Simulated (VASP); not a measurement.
# MoPd (P-6m2) in VASP: single point with r2SCAN

Aim: the single point of MoPd with r2SCAN.

Program: VASP 6.6.1. These are calculated values, not measurements. Logs are shortened: lines on timing, memory, paths and dates and some standing lists are left out, and cuts for length are marked.

**1. The cell of the first run**

Symmetry: P-6m2, No. 187, hexagonal system. Conventional cell: a = 2.769 Å, b = 2.769 Å, c = 4.526 Å, α = 90.00°, β = 90.00°, γ = 120.00°. Mo (site symmetry -6m2) has 6 Mo at 2.77 Å and 6 Pd at 2.77 Å within 3.6 Å. Pd (site symmetry -6m2) has 6 Pd at 2.77 Å and 6 Mo at 2.77 Å within 3.6 Å.

**2. Single point, r2SCAN**

File POSCAR:

```
MoPd
1.0
    2.7691988163      0.0000000000      0.0000000000
   -1.3845994082      2.3981965231      0.0000000000
    0.0000000000      0.0000000000      4.5260055983
Mo Pd
1 1
Direct
    0.6666666667      0.3333333333      0.5000000000
    0.3333333333      0.6666666667      0.0000000000
```

File INCAR.step1:

```
SYSTEM = MoPd
PREC = Accurate
ENCUT = 520
ISMEAR = -1
SIGMA = 0.1
LREAL = .False.
LASPH = .True.
NELM = 80
NBANDS = 19
GGA = PE
ALGO = Normal
EDIFF = 1E-4
LWAVE = .True.
LCHARG = .False.
```

File INCAR.step2:

```
SYSTEM = MoPd
PREC = Accurate
ENCUT = 520
EDIFF = 1E-7
ISMEAR = -1
SIGMA = 0.1
LREAL = .False.
LASPH = .True.
NELM = 80
ALGO = Normal
ISIF = 2
LWAVE = .False.
LCHARG = .True.
METAGGA = R2SCAN
LMIXTAU = .True.
LELF = .True.
LVHAR = .True.
NBANDS = 19
ISTART = 1
```

File KPOINTS:

```
Automatic mesh
0
Gamma
  18 18 10
  0 0 0
```

Potentials or basis: VASP PAW PBE potentials, release 64 (Mo_sv, Pd).

The run is started by

```
$ cat potpaw_PBE.64/Mo_sv/POTCAR potpaw_PBE.64/Pd/POTCAR > POTCAR
$ cp INCAR.step1 INCAR
$ mpirun -np 1 vasp_std > vasp.out
$ cp INCAR.step2 INCAR
$ mpirun -np 1 vasp_std > vasp.out
```

OUTCAR:

```text
SYSTEM = MoPd
   PREC = Accurate
   ENCUT = 520
   EDIFF = 1E-7
   ISMEAR = -1
   LREAL = .False.
   LASPH = .True.
   NELM = 80
   ISIF = 2
   METAGGA = R2SCAN
   ISTART = 1

 ion  position               nearest neighbor table
   1  0.667  0.333  0.500-   2 2.77   2 2.77   2 2.77   2 2.77   2 2.77   2 2.77
   2  0.333  0.667  0.000-   1 2.77   1 2.77   1 2.77   1 2.77   1 2.77   1 2.77

  LATTYP: Found a hexagonal cell.
 ALAT       =     2.7691988163
 C/A-ratio  =     1.6344097692

  Lattice vectors:

 A1 = (   2.7691988163,   0.0000000000,   0.0000000000)
 A2 = (  -1.3845994082,   2.3981965231,   0.0000000000)
 A3 = (   0.0000000000,   0.0000000000,   4.5260055983)

Analysis of symmetry for initial positions (statically):
=====================================================================
 Subroutine PRICEL returns:
 Original cell was already a primitive cell.

 Routine SETGRP: Setting up the symmetry group for a
 hexagonal supercell.

 Subroutine GETGRP returns: Found 12 space group operations
 (whereof 12 operations were pure point group operations)
 out of a pool of 24 trial point group operations.

The static configuration has the point symmetry D_3h.

Analysis of symmetry for dynamics (positions and initial velocities):
=====================================================================
 Subroutine PRICEL returns:
 Original cell was already a primitive cell.

 Routine SETGRP: Setting up the symmetry group for a
 hexagonal supercell.

 Subroutine GETGRP returns: Found 12 space group operations
 (whereof 12 operations were pure point group operations)
 out of a pool of 24 trial point group operations.

The dynamic configuration has the point symmetry D_3h.

 Subroutine INISYM returns: Found 12 space group operations
 (whereof 12 operations are pure point group operations),
 and found     1 'primitive' translations

----------------------------------------------------------------------------------------

                                     Primitive cell

  volume of cell :      30.0576

  direct lattice vectors                    reciprocal lattice vectors
     2.769198816  0.000000000  0.000000000     0.361115278  0.208490003  0.000000000
    -1.384599408  2.398196523  0.000000000     0.000000000  0.416980006  0.000000000
     0.000000000  0.000000000  4.526005598     0.000000000  0.000000000  0.220945374

  length of vectors
     2.769198816  2.769198816  4.526005598     0.416980006  0.416980006  0.220945374

  position of ions in fractional coordinates (direct lattice)
     0.666666667  0.333333333  0.500000000
     0.333333333  0.666666667  0.000000000

  ion indices of the primitive-cell ions
   primitive index   ion index
                 1           1
                 2           2

----------------------------------------------------------------------------------------

 KPOINTS: Automatic mesh

Automatic generation of k-mesh.
 Grid dimensions read from file:
 generate k-points for:   18   18   10

 Generating k-lattice:

  Cartesian coordinates                     Fractional coordinates (reciprocal lattice)
     0.020061960  0.011582778  0.000000000     0.055555556  0.000000000  0.000000000
     0.000000000  0.023165556  0.000000000     0.000000000  0.055555556  0.000000000
     0.000000000  0.000000000  0.022094537     0.000000000  0.000000000  0.100000000

  Length of vectors
     0.023165556  0.023165556  0.022094537

  Shift w.r.t. Gamma in fractional coordinates (k-lattice)
     0.000000000  0.000000000  0.000000000

 Subroutine IBZKPT returns following result:
 ===========================================

 Found    222 irreducible k-points:

 Following reciprocal coordinates:
            Coordinates               Weight
  0.000000  0.000000  0.000000      1.000000
  0.055556  0.000000  0.000000      6.000000
  0.111111  0.000000  0.000000      6.000000
  0.166667  0.000000  0.000000      6.000000
  0.222222  0.000000  0.000000      6.000000
  0.277778  0.000000  0.000000      6.000000
[... 16 lines left out ...]
  0.333333  0.111111  0.000000     12.000000
  0.388889  0.111111  0.000000     12.000000
 [... further k-points ...]
   k-points           NKPTS =    222   k-points in BZ     NKDIM =    222   number of bands    NBANDS=     19
   number of dos      NEDOS =    301   number of ions     NIONS =      2
   total plane-waves  NPLWV =  20736
   dimension x,y,z NGX =    24 NGY =   24 NGZ =   36
   dimension x,y,z NGXF=    48 NGYF=   48 NGZF=   72
   ions per type =               1   1
   NGX,Y,Z   is equivalent  to a cutoff of  14.41, 14.41, 13.22 a.u.
   NGXF,Y,Z  is equivalent  to a cutoff of  28.82, 28.82, 26.45 a.u.
 SYSTEM =  MoPd
   PREC   = accura    normal or accurate (medium, high low for compatibility)
   ISTART =      1    job   : 0-new  1-cont  2-samecut
   ICHARG =      0    charge: 1-file 2-atom 10-const
   ISPIN  =      1    spin polarized calculation?
   LNONCOLLINEAR =      F non collinear calculations
   LSORBIT =      F    spin-orbit coupling
   LASPH  =      T    aspherical Exc in radial PAW
   ENCUT  =  520.0 eV  38.22 Ry    6.18 a.u.   5.15  5.15  8.42*2*pi/ulx,y,z
   NELM   =     80;   NELMIN=  2; NELMDL=  0     # of ELM steps
   EDIFF  = 0.1E-06   stopping-criterion for ELM
   LREAL  =      F    real-space projection
   EDIFFG = 0.1E-05   stopping-criterion for IOM
   NSW    =      0    number of steps for IOM
   IBRION =     -1    ionic relax: 0-MD 1-quasi-New 2-CG
   NFREE  =      0    steps in history (QN), initial steepest desc. (CG)
   ISIF   =      2    stress and relaxation
   ISYM   =      2    0-nonsym 1-usesym 2-fastsym
   POTIM  = 0.5000    time-step for ionic-motion
   TEBEG  =    0.0;   TEEND  =   0.0 temperature during run
   PSTRESS=    0.0 pullay stress
   NELECT =      24.0000    total number of electrons
   NUPDOWN=      -1.0000    fix difference up-down
   EMIN   =  10.00;   EMAX   =-10.00  energy-range for DOS
   EFERMI =   0.00;   METHOD = LEGACY
   ISMEAR =    -1;   SIGMA  =   0.10  broadening in eV -4-tet -1-fermi 0-gaus
   EFERMI_NEDOS =   21; number of points for ismear=-14 and -15
   IALGO  =     38    algorithm
   IMIX   =      4    mixing-type and parameters
     AMIX     =   0.40;   BMIX     =  1.00
     AMIX_MAG =   1.60;   BMIX_MAG =  1.00
  volume/ion in A,a.u.               =      15.03       101.42
  Fermi-wavevector in a.u.,A,eV,Ry     =   1.518777  2.870072 31.384321  2.306683
  Thomas-Fermi vector in A             =   2.627852
   LORBIT       =      0    0 simple, 1 ext, 2 COOP (PROOUT), +10 PAW based schemes
   METAGGA = R2SCAN    functional components
   LHFCALC =     F    Hartree Fock is set to
   AEXX    =    0.0000 exact exchange contribution
   IVDW    =     0    specifies the selected vdW correction
   LEPSILON=     F    determine dielectric tensor
   LRPA    =     F    only Hartree local field effects (RPA)
 non-spin polarized calculation
  energy-cutoff  :      520.00
  volume of cell :       30.06
 maximum number of plane-waves:       826
 NGX is ok and might be reduce to    24
   NGX = 11   NGY = 11   NGZ = 17

 number of electron      23.9999999 magnetization

 Free energy of the ion-electron system (eV)
  ---------------------------------------------------
  ext. energy  EPLUGINS =         0.00000000
  ---------------------------------------------------
  free energy    TOTEN  =       -48.89837652 eV

  energy without entropy =      -48.84844350  energy(sigma->0) =      -48.87341001

 E-fermi :  11.6122     XC(G=0): -14.5399

 val. band max:       11.6035701341   @ k =   0.3333   0.1667   0.4000
 cond. band min:      11.6192389187   @ k =   0.0556   0.0000   0.5000
 fundamental gap:      0.0156687846
 Fermi energy:        11.6121858272

 k-point     1 :       0.0000    0.0000    0.0000
  band No.  band energies     occupation
      1     -51.4231      2.00000
      2     -24.8765      2.00000
      3     -24.0108      2.00000
      4     -24.0108      2.00000
      5       3.7122      2.00000
      6       5.5766      2.00000
[... 11 lines left out ...]
     18      26.2187      0.00000
     19      28.7758      0.00000

 k-point     2 :       0.0556    0.0000    0.0000
  band No.  band energies     occupation
      1     -51.4168      2.00000
      2     -24.8709      2.00000
      3     -24.0520      2.00000
      4     -24.0200      2.00000
      5       3.8245      2.00000
      6       5.6573      2.00000
[... 11 lines left out ...]
     18      26.4647      0.00000
     19      28.9230      0.00000

 k-point     3 :       0.1111    0.0000    0.0000
  band No.  band energies     occupation
      1     -51.3988      2.00000
      2     -24.8546      2.00000
      3     -24.1697      2.00000
      4     -24.0464      2.00000
      5       4.1492      2.00000
      6       5.8763      2.00000
[... 11 lines left out ...]
     18      27.0970      0.00000
     19      29.3070      0.00000

 k-point     4 :       0.1667    0.0000    0.0000
  band No.  band energies     occupation
      1     -51.3712      2.00000
      2     -24.8295      2.00000
      3     -24.3473      2.00000
      4     -24.0866      2.00000
      5       4.6468      2.00000
      6       6.1561      2.00000
[... 11 lines left out ...]
     18      27.4111      0.00000
     19      29.4968      0.00000

 k-point     5 :       0.2222    0.0000    0.0000
  band No.  band energies     occupation
      1     -51.3370      2.00000
      2     -24.7986      2.00000
      3     -24.5610      2.00000
      4     -24.1356      2.00000
      5       5.2347      2.00000
      6       6.3477      2.00000
[... 11 lines left out ...]
     18      26.1184      0.00000
     19      28.6485      0.00000

 k-point     6 :       0.2778    0.0000    0.0000
  band No.  band energies     occupation
      1     -51.3004      2.00000
      2     -24.7838      2.00000
      3     -24.7655      2.00000
      4     -24.1872      2.00000
      5       5.7476      2.00000
      6       6.3498      2.00000
[... 11 lines left out ...]
     18      24.2910      0.00000
     19      27.6987      0.00000

 k-point     7 :       0.3333   -0.0000    0.0000
  band No.  band energies     occupation
      1     -51.2658      2.00000
      2     -24.9891      2.00000
      3     -24.7342      2.00000
      4     -24.2353      2.00000
      5       5.9186      2.00000
      6       6.3593      2.00000
[... 11 lines left out ...]
     18      22.5670      0.00000
     19      26.7367      0.00000

 k-point     8 :       0.3889   -0.0000    0.0000
  band No.  band energies     occupation
      1     -51.2374      2.00000
      2     -25.1536      2.00000
      3     -24.7086      2.00000
      4     -24.2742      2.00000
      5       5.8127      2.00000
      6       6.3977      2.00000
[... 256 lines left out ...]
 k-point    20 :       0.1667    0.1111    0.0000
  band No.  band energies     occupation
      1     -51.3236      2.00000
      2     -24.7865      2.00000
      3     -24.6140      2.00000
      4     -24.1858      2.00000
      5       5.5186      2.00000
      6       6.5614      2.00000
[... 11 lines left out ...]
     18      26.1889      0.00000
     19      27.1808      0.00000

 k-point    21 :       0.2222    0.1111    0.0000
  band No.  band energies     occupation
      1     -51.2891      2.00000
      2     -24.8057      2.00000
      3     -24.7554      2.00000
      4     -24.2522      2.00000
      5       6.0559      2.00000
      6       6.5803      2.00000
[... 11 lines left out ...]
     18      24.2921      0.00000
     19      26.1915      0.00000

 k-point    22 :       0.2778    0.1111    0.0000
  band No.  band energies     occupation
      1     -51.2566      2.00000
      2     -24.9827      2.00000
      3     -24.7259      2.00000
      4     -24.3143      2.00000
      5       6.2350      2.00000
      6       6.5839      2.00000
[... 11 lines left out ...]
     18      22.5275      0.00000
     19      25.1785      0.00000

 k-point    23 :       0.3333    0.1111    0.0000
  band No.  band energies     occupation
      1     -51.2298      2.00000
      2     -25.1250      2.00000
      3     -24.7018      2.00000
      4     -24.3647      2.00000
      5       6.1025      2.00000
      6       6.4066      2.00000
[... 11 lines left out ...]
     18      21.8911      0.00000
     19      24.2581      0.00000

 k-point    24 :       0.3889    0.1111    0.0000
  band No.  band energies     occupation
      1     -51.2123      2.00000
      2     -25.2169      2.00000
      3     -24.6859      2.00000
      4     -24.3974      2.00000
      5       5.9848      2.00000
      6       6.2095      2.00000
[... 11 lines left out ...]
     18      22.6249      0.00000
     19      23.5840      0.00000

 [... further k-points ...]

------------------------ aborting loop because EDIFF is reached ----------------------------------------

  FORCE on cell =-STRESS in cart. coord.  units (eV):
  Direction    XX          YY          ZZ          XY          YZ          ZX
  --------------------------------------------------------------------------------------
  -------------------------------------------------------------------------------------
  Total       -0.0004244     -0.0004244      0.5343724      0.0000000      0.0000000      0.0000000
  in kB       -0.0226228     -0.0226228     28.4839763      0.0000000      0.0000000      0.0000000
  external PRESSURE =       9.4795769 kB  Pullay stress =       0.0000000 kB

 VOLUME and BASIS-vectors are now :
 -----------------------------------------------------------------------------
  energy-cutoff  :      520.00
  volume of cell :       30.06
      direct lattice vectors                 reciprocal lattice vectors
     2.769198816  0.000000000  0.000000000     0.361115278  0.208490003  0.000000000
    -1.384599408  2.398196523  0.000000000     0.000000000  0.416980006  0.000000000
     0.000000000  0.000000000  4.526005598     0.000000000  0.000000000  0.220945374

 POSITION                                       TOTAL-FORCE (eV/Angst)
 -----------------------------------------------------------------------------------
      1.38460      0.79940      2.26300        -0.000000      0.000000      0.000000
     -0.00000      1.59880      0.00000         0.000000      0.000000      0.000000
 -----------------------------------------------------------------------------------
    total drift:                                0.000000     -0.000000      0.000000

  FREE ENERGIE OF THE ION-ELECTRON SYSTEM (eV)
  ---------------------------------------------------
  free  energy   TOTEN  =       -48.8983765169 eV

  energy  without entropy=      -48.8484435025  energy(sigma->0) =      -48.87341001
```

Wall time 3.4 min (1 thread of Intel Xeon 6975P-C (Granite Rapids), shared host); peak memory 0.26 GiB.

What came out:

| Quantity | Value |
| --- | --- |
| Free energy | -48.8984 eV |
| Pressure | 0.9 GPa |
| Band gap on the k mesh | zero (bands 12 and 13 overlap by 2.28 eV) |

Stress tensor (GPa, compression positive):
```
0.00 0.00 0.00
0.00 0.00 0.00
0.00 0.00 2.85
```

Caveat: the PAW data sets were made with another functional, which shifts forces and pressure a little.
